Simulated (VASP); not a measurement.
# Cs2AgSbBr6 (Fm-3m) in VASP: further runs, part 2 of 2

VASP 6.6.1.

## 5. Single point, r2SCAN (34.45 Å³/atom)

This run uses another cell than the first one, of 34.45 Å³/atom.

File POSCAR:

```
Cs2AgSbBr6
1.0
    0.0000000000      5.5642413471      5.5642413471
    5.5642413471      0.0000000000      5.5642413471
    5.5642413471      5.5642413471      0.0000000000
Cs Ag Sb Br
2 1 1 6
Direct
    0.7500000000      0.7500000000      0.7500000000
    0.2500000000      0.2500000000      0.2500000000
    0.5000000000      0.5000000000      0.5000000000
    0.0000000000      0.0000000000      0.0000000000
    0.7496762783      0.2503237217      0.2503237217
    0.2503237217      0.2503237217      0.7496762783
    0.2503237217      0.7496762783      0.7496762783
    0.2503237217      0.7496762783      0.2503237217
    0.7496762783      0.2503237217      0.7496762783
    0.7496762783      0.7496762783      0.2503237217
```

File INCAR.step1:

```
PREC     = Accurate       # precision mode
ENCUT    = 520            # plane-wave cutoff, eV
ISMEAR   = 0              # smearing method
SIGMA    = 0.02           # smearing width, eV
LREAL    = F              # projectors in reciprocal space
LASPH    = T              # aspherical terms in the spheres
NELM     = 100            # most SCF steps
NBANDS   = 49             # bands
GGA      = PE             # functional
ALGO     = Normal         # electronic algorithm
EDIFF    = 1E-4           # SCF threshold, eV
LWAVE    = T              # write WAVECAR
LCHARG   = F              # write CHGCAR
```

File INCAR.step2:

```
PREC     = Accurate       # precision mode
ENCUT    = 520            # plane-wave cutoff, eV
EDIFF    = 1E-6           # SCF threshold, eV
ISMEAR   = 0              # smearing method
SIGMA    = 0.02           # smearing width, eV
LREAL    = F              # projectors in reciprocal space
LASPH    = T              # aspherical terms in the spheres
NELM     = 100            # most SCF steps
ALGO     = Normal         # electronic algorithm
ISIF     = 2              # what is computed and relaxed
LWAVE    = F              # write WAVECAR
LCHARG   = F              # write CHGCAR
METAGGA  = R2SCAN         # meta-GGA
LMIXTAU  = T            
NBANDS   = 49             # bands
ISTART   = 1
```

File KPOINTS:

```
Automatic mesh
0
Gamma
  4 4 4
```

Potentials or basis: VASP PAW PBE potentials, release 64 (Cs_sv, Ag, Sb, Br).

The run is started by

```console
cat potpaw_PBE.64/Cs_sv/POTCAR potpaw_PBE.64/Ag/POTCAR potpaw_PBE.64/Sb/POTCAR potpaw_PBE.64/Br/POTCAR > POTCAR
cp INCAR.step1 INCAR
mpirun -np 1 vasp_std > vasp.out
cp INCAR.step2 INCAR
mpirun -np 1 vasp_std > vasp.out
```

OUTCAR:

```text
PREC = Accurate
   ENCUT = 520
   EDIFF = 1E-6
   ISMEAR = 0
   LREAL = F
   LASPH = T
   NELM = 100
   ISIF = 2
   METAGGA = R2SCAN
   ISTART = 1

 ion  position               nearest neighbor table
   1  0.750  0.750  0.750-
   2  0.250  0.250  0.250-
   3  0.500  0.500  0.500-   5 2.78   6 2.78   7 2.78   8 2.78   9 2.78  10 2.78
   4  0.000  0.000  0.000-   5 2.79   6 2.79   7 2.79   8 2.79   9 2.79  10 2.79
   5  0.750  0.250  0.250-   3 2.78   4 2.79
   6  0.250  0.250  0.750-   3 2.78   4 2.79
   7  0.250  0.750  0.750-   3 2.78   4 2.79
   8  0.250  0.750  0.250-   3 2.78   4 2.79
[... 617 lines left out ...]
  external PRESSURE =       7.8386543 kB  Pullay stress =       0.0000000 kB

 VOLUME and BASIS-vectors are now :
 -----------------------------------------------------------------------------
  energy-cutoff  :      520.00
  volume of cell :      344.55
      direct lattice vectors                 reciprocal lattice vectors
     0.000000000  5.564241347  5.564241347    -0.089859510  0.089859510  0.089859510
     5.564241347  0.000000000  5.564241347     0.089859510 -0.089859510  0.089859510
     5.564241347  5.564241347  0.000000000     0.089859510  0.089859510 -0.089859510

 POSITION                                       TOTAL-FORCE (eV/Angst)
 -----------------------------------------------------------------------------------
      8.34636      8.34636      8.34636        -0.000000     -0.000000      0.000000
      2.78212      2.78212      2.78212         0.000000      0.000000      0.000000
      5.56424      5.56424      5.56424        -0.000000     -0.000000      0.000000
      0.00000      0.00000      0.00000        -0.000000      0.000000      0.000000
      2.78572      5.56424      5.56424        -0.012050      0.000000      0.000000
      5.56424      5.56424      2.78572        -0.000000      0.000000     -0.012050
      8.34276      5.56424      5.56424         0.012050      0.000000      0.000000
      5.56424      2.78572      5.56424        -0.000000     -0.012050      0.000000
      5.56424      8.34276      5.56424        -0.000000      0.012050      0.000000
      5.56424      5.56424      8.34276        -0.000000      0.000000      0.012050
 -----------------------------------------------------------------------------------
    total drift:                               -0.000000      0.000000     -0.000000

  FREE ENERGIE OF THE ION-ELECTRON SYSTEM (eV)
  ---------------------------------------------------
  free  energy   TOTEN  =      -189.1034480827 eV

  energy  without entropy=     -189.1034480827  energy(sigma->0) =     -189.10344808
```

Run time: 5.2 min. Hardware: 1 thread of Intel Xeon 6975P-C (Granite Rapids), shared host; peak memory 0.61 GiB.

Results:

| Property | Result |
| --- | --- |
| Free energy | -189.1034 eV |
| Pressure | 0.8 GPa |
| Largest force | 0.012 eV/Å |
| Band gap on the k mesh | 1.04 eV (least direct gap 2.29 eV) |

Forces on the atoms (eV/Å):
```
Cs   0.000  0.000  0.000
Cs   0.000  0.000  0.000
Ag   0.000  0.000  0.000
Sb   0.000  0.000  0.000
Br  -0.012  0.000  0.000
Br   0.000  0.000 -0.012
Br   0.012  0.000  0.000
Br   0.000 -0.012  0.000
Br   0.000  0.012  0.000
Br   0.000  0.000  0.012
```

Caveat: the PAW data sets were made with another functional, which shifts forces and pressure a little; spin-orbit coupling is left out, which moves the levels of the heavy elements. A k mesh can miss the band edges.

## 6. The runs side by side

| cell | gap on the mesh (eV) | pressure (GPa) | largest force (eV/Å) |
| --- | --- | --- | --- |
| a = 7.618 Å, angles 60.0°, 10 atoms, atomic positions A | 0.79 | 4.5 | 0.01 |
| a = 7.703 Å, angles 60.0°, 10 atoms, atomic positions B | 0.88 | 3.0 | 0.01 |
| a = 7.787 Å, angles 60.0°, 10 atoms, atomic positions C | 0.96 | 1.8 | 0.01 |
| a = 7.869 Å, angles 60.0°, 10 atoms, atomic positions D | 1.04 | 0.8 | 0.01 |

Alike in all rows: task single point; level r2SCAN; potentials or basis VASP PAW PBE potentials, release 64 (Cs_sv, Ag, Sb, Br); no spin polarisation; k mesh 4 × 4 × 4; cutoff (eV) 520; smearing gaussian 0.02 eV.

Caveats: the PAW data sets were made with another functional, which shifts forces and pressure a little; spin-orbit coupling is left out, which moves the levels of the heavy elements; the cell stands under pressure (at least some runs); semilocal functionals underestimate gaps, and a narrow one can read as zero (at least some runs).

Total energies depend on the potentials used, so only differences within one code and one set of settings carry meaning.
